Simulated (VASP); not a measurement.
**SiO$_{2}$ (rutile): computed properties**

The numbers are results of LDA (Ceperley-Alder, Perdew-Zunger), VASP's LDA PAW potentials (set 64) (plane waves; VASP), not measurements.

- space group: P4_2/mnm (136)
- cell: a = b = 4.1568 Å, c = 2.6655 Å, α = β = γ = 90.00°
- volume per atom: 7.68 Å³/atom
- band gap (over mesh and band path): 5.76 eV
- smallest direct gap (over mesh and band path): 5.76 eV
- band-edge character: direct, Γ to Γ
- density: 4.33 g/cm³
- mean ε∞ (DFPT): 3.42
- mean ε∞ (independent particles): 3.51
- mean static ε: 10.14
- optical Γ-point spectrum: 219, 385, 469 (×2), 585 (×2), 590.5 (×2), 590.8, 660, 754, 761, 822 (×2), 946 cm⁻¹

```cif
data_O4Si2
_chemical_formula_sum 'Si2 O4'
_space_group_name_H-M_alt 'P 1'
_space_group_IT_number 1
_cell_length_a 4.15680
_cell_length_b 4.15680
_cell_length_c 2.66554
_cell_angle_alpha 90.000
_cell_angle_beta 90.000
_cell_angle_gamma 90.000
loop_
_space_group_symop_operation_xyz
  'x, y, z'
loop_
_atom_site_label
_atom_site_type_symbol
_atom_site_fract_x
_atom_site_fract_y
_atom_site_fract_z
_atom_site_occupancy
Si1 Si 0.00000 0.00000 0.00000 1
Si2 Si 0.50000 0.50000 0.50000 1
O1 O 0.30539 0.30539 0.00000 1
O2 O 0.80539 0.19461 0.50000 1
O3 O 0.19461 0.80539 0.50000 1
O4 O 0.69461 0.69461 0.00000 1
```

Measured: a 4.179 Å (computed value off by -0.5 %), c 2.665 Å (computed value off by +0.0 %), as given by Zenji Hiroi, Progress in Solid State Chemistry (2015), arXiv:1503.02262. The calculation is for a static lattice, while the measured a, c hold thermal and zero-point effects, which are part of the difference.

The compound is SiO2 in the rutile structure, stishovite, a high-pressure form. It was relaxed first. Symmetry was kept, so distortions that lower it aren't found.
